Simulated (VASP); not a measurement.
# CaGaSiH (P3m1) in VASP: a series of runs

One crystal, CaGaSiH, is run at these levels: LDA; tasks: single point.

Everything below comes from runs of VASP 6.6.1. Logs are shortened: lines on timing, memory, paths and dates and some standing lists are left out, and cuts for length are marked.

**1. Starting point**

The structure is trigonal, space group P3m1 (No. 156). Conventional cell: a = 3.850 Å, b = 3.850 Å, c = 5.378 Å, α = 90.00°, β = 90.00°, γ = 120.00°. Around Ca (site symmetry 3m) lie 3 H at 2.26 Å. Ga (site symmetry 3m) has 1 H at 1.98 Å as nearest neighbours. Si (site symmetry 3m) has 3 Ga at 2.32 Å as nearest neighbours. Around H (site symmetry 3m) lie 1 Ga at 1.98 Å and 3 Ca at 2.26 Å.

**2. Single point, LDA**

INCAR

```
SYSTEM = CaGaSiH
PREC = Accurate ; ENCUT = 520
EDIFF = 1E-7 ; ISMEAR = 0
SIGMA = 0.03 ; LREAL = .FALSE.
LASPH = .TRUE. ; NELM = 100
ALGO = Fast ; ISIF = 2
LWAVE = .FALSE. ; LCHARG = .FALSE.
NBANDS = 22
```

KPOINTS

```
regular mesh
0
G
  12 12 8
  0 0 0
```

POSCAR

```
CaGaSiH
1.0
    3.8498739120      0.0000000000      0.0000000000
   -1.9249369560      3.3340886091      0.0000000000
    0.0000000000      0.0000000000      5.3783596780
Ca Ga Si H
1 1 1 1
Direct
    0.3333333333      0.6666666667      0.0000000000
    0.0000000000      0.0000000000      0.5568000000
    0.6666666667      0.3333333333      0.4337000000
    0.0000000000      0.0000000000      0.9250000000
```

Potentials or basis: VASP PAW LDA potentials, release 64 (Ca_sv, Ga_d, Si, H).

The run is started by

```console
$ cat potpaw_LDA.64/Ca_sv/POTCAR potpaw_LDA.64/Ga_d/POTCAR potpaw_LDA.64/Si/POTCAR potpaw_LDA.64/H/POTCAR > POTCAR
$ mpirun -np 1 vasp_std > vasp.out
```

OUTCAR:

```text
SYSTEM = CaGaSiH
   PREC = Accurate
   ENCUT = 520
   EDIFF = 1E-7
   ISMEAR = 0
   LREAL = .FALSE.
   LASPH = .TRUE.
   NELM = 100
   ISIF = 2

 ion  position               nearest neighbor table
   1  0.333  0.667  0.000-
   2  0.000  0.000  0.557-   3 2.32   3 2.32   3 2.32
   3  0.667  0.333  0.434-   2 2.32   2 2.32   2 2.32
   4  0.000  0.000  0.925-

  LATTYP: Found a hexagonal cell.
 ALAT       =     3.8498739120
 C/A-ratio  =     1.3970222924

  Lattice vectors:

 A1 = (   3.8498739120,   0.0000000000,   0.0000000000)
 A2 = (  -1.9249369560,   3.3340886091,   0.0000000000)
 A3 = (   0.0000000000,   0.0000000000,   5.3783596780)

Analysis of symmetry for initial positions (statically):
=====================================================================
 Subroutine PRICEL returns:
 Original cell was already a primitive cell.

 Routine SETGRP: Setting up the symmetry group for a
 hexagonal supercell.

 Subroutine GETGRP returns: Found  6 space group operations
 (whereof  6 operations were pure point group operations)
 out of a pool of 24 trial point group operations.

The static configuration has the point symmetry C_3v.

Analysis of symmetry for dynamics (positions and initial velocities):
=====================================================================
 Subroutine PRICEL returns:
 Original cell was already a primitive cell.

 Routine SETGRP: Setting up the symmetry group for a
 hexagonal supercell.

 Subroutine GETGRP returns: Found  6 space group operations
 (whereof  6 operations were pure point group operations)
 out of a pool of 24 trial point group operations.

The dynamic configuration has the point symmetry C_3v.

 Subroutine INISYM returns: Found  6 space group operations
 (whereof  6 operations are pure point group operations),
 and found     1 'primitive' translations

----------------------------------------------------------------------------------------

                                     Primitive cell

  volume of cell :      69.0357

  direct lattice vectors                    reciprocal lattice vectors
     3.849873912  0.000000000  0.000000000     0.259748767  0.149966020  0.000000000
    -1.924936956  3.334088609  0.000000000     0.000000000  0.299932041  0.000000000
     0.000000000  0.000000000  5.378359678     0.000000000  0.000000000  0.185930295

  length of vectors
     3.849873912  3.849873912  5.378359678     0.299932041  0.299932041  0.185930295

  position of ions in fractional coordinates (direct lattice)
     0.333333333  0.666666667  0.000000000
     0.000000000  0.000000000  0.556800000
     0.666666667  0.333333333  0.433700000
     0.000000000  0.000000000  0.925000000

  ion indices of the primitive-cell ions
   primitive index   ion index
                 1           1
                 2           2
                 3           3
                 4           4

----------------------------------------------------------------------------------------

 KPOINTS: regular mesh

Automatic generation of k-mesh.
 Grid dimensions read from file:
 generate k-points for:   12   12    8

 Generating k-lattice:

  Cartesian coordinates                     Fractional coordinates (reciprocal lattice)
     0.021645731  0.012497168  0.000000000     0.083333333  0.000000000  0.000000000
     0.000000000  0.024994337  0.000000000     0.000000000  0.083333333  0.000000000
     0.000000000  0.000000000  0.023241287     0.000000000  0.000000000  0.125000000

  Length of vectors
     0.024994337  0.024994337  0.023241287

  Shift w.r.t. Gamma in fractional coordinates (k-lattice)
     0.000000000  0.000000000  0.000000000

 Subroutine IBZKPT returns following result:
 ===========================================

 Found    131 irreducible k-points:

 Following reciprocal coordinates:
            Coordinates               Weight
  0.000000  0.000000  0.000000      1.000000
  0.083333  0.000000  0.000000      6.000000
  0.166667 -0.000000  0.000000      6.000000
  0.250000 -0.000000  0.000000      6.000000
  0.333333  0.000000  0.000000      6.000000
  0.416667  0.000000  0.000000      6.000000
[... 16 lines left out ...]
  0.166667 -0.000000  0.125000      6.000000
  0.000000  0.166667  0.125000      6.000000
 [... further k-points ...]
   k-points           NKPTS =    131   k-points in BZ     NKDIM =    131   number of bands    NBANDS=     22
   number of dos      NEDOS =    301   number of ions     NIONS =      4
   total plane-waves  NPLWV =  36000
   dimension x,y,z NGX =    30 NGY =   30 NGZ =   40
   dimension x,y,z NGXF=    60 NGYF=   60 NGZF=   80
   ions per type =               1   1   1   1
   NGX,Y,Z   is equivalent  to a cutoff of  12.95, 12.95, 12.36 a.u.
   NGXF,Y,Z  is equivalent  to a cutoff of  25.91, 25.91, 24.73 a.u.
 SYSTEM =  CaGaSiH
   PREC   = accura    normal or accurate (medium, high low for compatibility)
   ISTART =      0    job   : 0-new  1-cont  2-samecut
   ICHARG =      2    charge: 1-file 2-atom 10-const
   ISPIN  =      1    spin polarized calculation?
   LNONCOLLINEAR =      F non collinear calculations
   LSORBIT =      F    spin-orbit coupling
   LASPH  =      T    aspherical Exc in radial PAW
   ENCUT  =  520.0 eV  38.22 Ry    6.18 a.u.   7.16  7.16 10.00*2*pi/ulx,y,z
   NELM   =    100;   NELMIN=  2; NELMDL= -5     # of ELM steps
   EDIFF  = 0.1E-06   stopping-criterion for ELM
   LREAL  =      F    real-space projection
   EDIFFG = 0.1E-05   stopping-criterion for IOM
   NSW    =      0    number of steps for IOM
   IBRION =     -1    ionic relax: 0-MD 1-quasi-New 2-CG
   NFREE  =      0    steps in history (QN), initial steepest desc. (CG)
   ISIF   =      2    stress and relaxation
   ISYM   =      2    0-nonsym 1-usesym 2-fastsym
   POTIM  = 0.5000    time-step for ionic-motion
   TEBEG  =    0.0;   TEEND  =   0.0 temperature during run
   PSTRESS=    0.0 pullay stress
   NELECT =      28.0000    total number of electrons
   NUPDOWN=      -1.0000    fix difference up-down
   EMIN   =  10.00;   EMAX   =-10.00  energy-range for DOS
   EFERMI =   0.00;   METHOD = LEGACY
   ISMEAR =     0;   SIGMA  =   0.03  broadening in eV -4-tet -1-fermi 0-gaus
   EFERMI_NEDOS =   21; number of points for ismear=-14 and -15
   IALGO  =     68    algorithm
   IMIX   =      4    mixing-type and parameters
     AMIX     =   0.40;   BMIX     =  1.00
     AMIX_MAG =   1.60;   BMIX_MAG =  1.00
  volume/ion in A,a.u.               =      17.26       116.47
  Fermi-wavevector in a.u.,A,eV,Ry     =   1.211815  2.289998 19.980098  1.468496
  Thomas-Fermi vector in A             =   2.347319
   LORBIT       =      0    0 simple, 1 ext, 2 COOP (PROOUT), +10 PAW based schemes
   GGA     = CA    functional components
   LHFCALC =     F    Hartree Fock is set to
   AEXX    =    0.0000 exact exchange contribution
   IVDW    =     0    specifies the selected vdW correction
   LEPSILON=     F    determine dielectric tensor
   LRPA    =     F    only Hartree local field effects (RPA)
 non-spin polarized calculation
 RMM-DIIS sequential band-by-band and
 Gauss-broadening in eV      SIGMA  =   0.03
  energy-cutoff  :      520.00
  volume of cell :       69.04
 maximum number of plane-waves:      1890
 NGX is ok and might be reduce to    30
   NGX = 15   NGY = 15   NGZ = 21

 number of electron      27.9999989 magnetization

 Free energy of the ion-electron system (eV)
  ---------------------------------------------------
  ext. energy  EPLUGINS =         0.00000000
  ---------------------------------------------------
  free energy    TOTEN  =       -16.63309619 eV

  energy without entropy =      -16.63278464  energy(sigma->0) =      -16.63294042

 E-fermi :   4.8663     XC(G=0): -10.0336

 val. band max:        4.8624753557   @ k =   0.4167   0.1667   0.0000
 cond. band min:       4.8741766176   @ k =   0.0833   0.0000   0.5000
 fundamental gap:      0.0117012619
 Fermi energy:         4.8662572548

 k-point     1 :       0.0000    0.0000    0.0000
  band No.  band energies     occupation
      1     -36.2322      2.00000
      2     -17.5919      2.00000
      3     -17.4760      2.00000
      4     -17.4760      2.00000
      5     -10.3289      2.00000
      6     -10.2842      2.00000
[... 14 lines left out ...]
     21       8.7480      0.00000
     22       8.7481      0.00000

 k-point     2 :       0.0833    0.0000    0.0000
  band No.  band energies     occupation
      1     -36.2313      2.00000
      2     -17.5902      2.00000
      3     -17.4876      2.00000
      4     -17.4784      2.00000
      5     -10.3269      2.00000
      6     -10.2854      2.00000
[... 14 lines left out ...]
     21       9.0626      0.00000
     22       9.2015      0.00000

 k-point     3 :       0.1667   -0.0000    0.0000
  band No.  band energies     occupation
      1     -36.2287      2.00000
      2     -17.5857      2.00000
      3     -17.5188      2.00000
      4     -17.4850      2.00000
      5     -10.3226      2.00000
      6     -10.2877      2.00000
[... 14 lines left out ...]
     21       9.6834      0.00000
     22      10.1770      0.00000

 k-point     4 :       0.2500   -0.0000    0.0000
  band No.  band energies     occupation
      1     -36.2251      2.00000
      2     -17.5798      2.00000
      3     -17.5608      2.00000
      4     -17.4939      2.00000
      5     -10.3207      2.00000
      6     -10.2877      2.00000
[... 14 lines left out ...]
     21      10.2421      0.00000
     22      11.1049      0.00000

 k-point     5 :       0.3333    0.0000    0.0000
  band No.  band energies     occupation
      1     -36.2216      2.00000
      2     -17.6037      2.00000
      3     -17.5725      2.00000
      4     -17.5028      2.00000
      5     -10.3233      2.00000
      6     -10.2841      2.00000
[... 14 lines left out ...]
     21      10.2428      0.00000
     22      11.3647      0.00000

 k-point     6 :       0.4167    0.0000    0.0000
  band No.  band energies     occupation
      1     -36.2189      2.00000
      2     -17.6338      2.00000
      3     -17.5681      2.00000
      4     -17.5093      2.00000
      5     -10.3269      2.00000
      6     -10.2806      2.00000
[... 14 lines left out ...]
     21      10.1615      0.00000
     22      11.1866      0.00000

 k-point     7 :       0.5000   -0.0000    0.0000
  band No.  band energies     occupation
      1     -36.2180      2.00000
      2     -17.6448      2.00000
      3     -17.5664      2.00000
      4     -17.5117      2.00000
      5     -10.3285      2.00000
      6     -10.2793      2.00000
[... 324 lines left out ...]
      6     -10.2842      2.00000
[... 14 lines left out ...]
     21       9.1786      0.00000
     22       9.1791      0.00000

 k-point    21 :       0.0833    0.0000    0.1250
  band No.  band energies     occupation
      1     -36.2313      2.00000
      2     -17.5912      2.00000
      3     -17.4875      2.00000
      4     -17.4784      2.00000
      5     -10.3266      2.00000
      6     -10.2853      2.00000
[... 14 lines left out ...]
     21       8.8952      0.00000
     22       9.6651      0.00000

 k-point    22 :       0.0000    0.0833    0.1250
  band No.  band energies     occupation
      1     -36.2313      2.00000
      2     -17.5912      2.00000
      3     -17.4875      2.00000
      4     -17.4784      2.00000
      5     -10.3266      2.00000
      6     -10.2855      2.00000
[... 14 lines left out ...]
     21       9.1572      0.00000
     22       9.6136      0.00000

 k-point    23 :       0.1667   -0.0000    0.1250
  band No.  band energies     occupation
      1     -36.2287      2.00000
      2     -17.5865      2.00000
      3     -17.5188      2.00000
      4     -17.4849      2.00000
      5     -10.3224      2.00000
      6     -10.2875      2.00000
[... 14 lines left out ...]
     21       9.5769      0.00000
     22      10.5567      0.00000

 k-point    24 :       0.0000    0.1667    0.1250
  band No.  band energies     occupation
      1     -36.2287      2.00000
      2     -17.5865      2.00000
      3     -17.5188      2.00000
      4     -17.4849      2.00000
      5     -10.3223      2.00000
      6     -10.2880      2.00000
[... 14 lines left out ...]
     21       9.8814      0.00000
     22      10.1467      0.00000

 [... further k-points ...]

------------------------ aborting loop because EDIFF is reached ----------------------------------------

  FORCE on cell =-STRESS in cart. coord.  units (eV):
  Direction    XX          YY          ZZ          XY          YZ          ZX
  --------------------------------------------------------------------------------------
  -------------------------------------------------------------------------------------
  Total        2.4696487      2.4696487     -4.1603653     -0.0000000      0.0000000      0.0000000
  in kB       57.3155245     57.3155245    -96.5536210     -0.0000000      0.0000000      0.0000000
  external PRESSURE =       6.0258093 kB  Pullay stress =       0.0000000 kB

 VOLUME and BASIS-vectors are now :
 -----------------------------------------------------------------------------
  energy-cutoff  :      520.00
  volume of cell :       69.04
      direct lattice vectors                 reciprocal lattice vectors
     3.849873912  0.000000000  0.000000000     0.259748767  0.149966020  0.000000000
    -1.924936956  3.334088609  0.000000000     0.000000000  0.299932041  0.000000000
     0.000000000  0.000000000  5.378359678     0.000000000  0.000000000  0.185930295

 POSITION                                       TOTAL-FORCE (eV/Angst)
 -----------------------------------------------------------------------------------
     -0.00000      2.22273      0.00000        -0.000000      0.000000      0.006445
      0.00000      0.00000      2.99467         0.000000      0.000000      0.240750
      1.92494      1.11136      2.33259        -0.000000     -0.000000      0.041324
      0.00000      0.00000      4.97498         0.000000     -0.000000     -0.288519
 -----------------------------------------------------------------------------------
    total drift:                                0.000000     -0.000000      0.000831

  FREE ENERGIE OF THE ION-ELECTRON SYSTEM (eV)
  ---------------------------------------------------
  free  energy   TOTEN  =       -16.6330961920 eV

  energy  without entropy=      -16.6327846446  energy(sigma->0) =      -16.63294042
```

It took 7.3 min on 1 thread of Intel Xeon Platinum 8559C (Emerald Rapids), shared host; peak memory 0.33 GiB.

Results:

```
Free energy            : -16.6331 eV
Pressure               : 0.6 GPa
Largest force          : 0.289 eV/Å
Band gap on the k mesh : none (metal or under the smearing width)
```

Forces in eV/Å, atoms in the order of the input:
```
Ca   0.000  0.000  0.006
Ga   0.000  0.000  0.241
Si   0.000  0.000  0.041
H    0.000  0.000 -0.289
```

Stress tensor (GPa, compression positive):
```
 5.73  0.00  0.00
 0.00  5.73  0.00
 0.00  0.00 -9.66
```

(Part 1 of 2 ends here.)
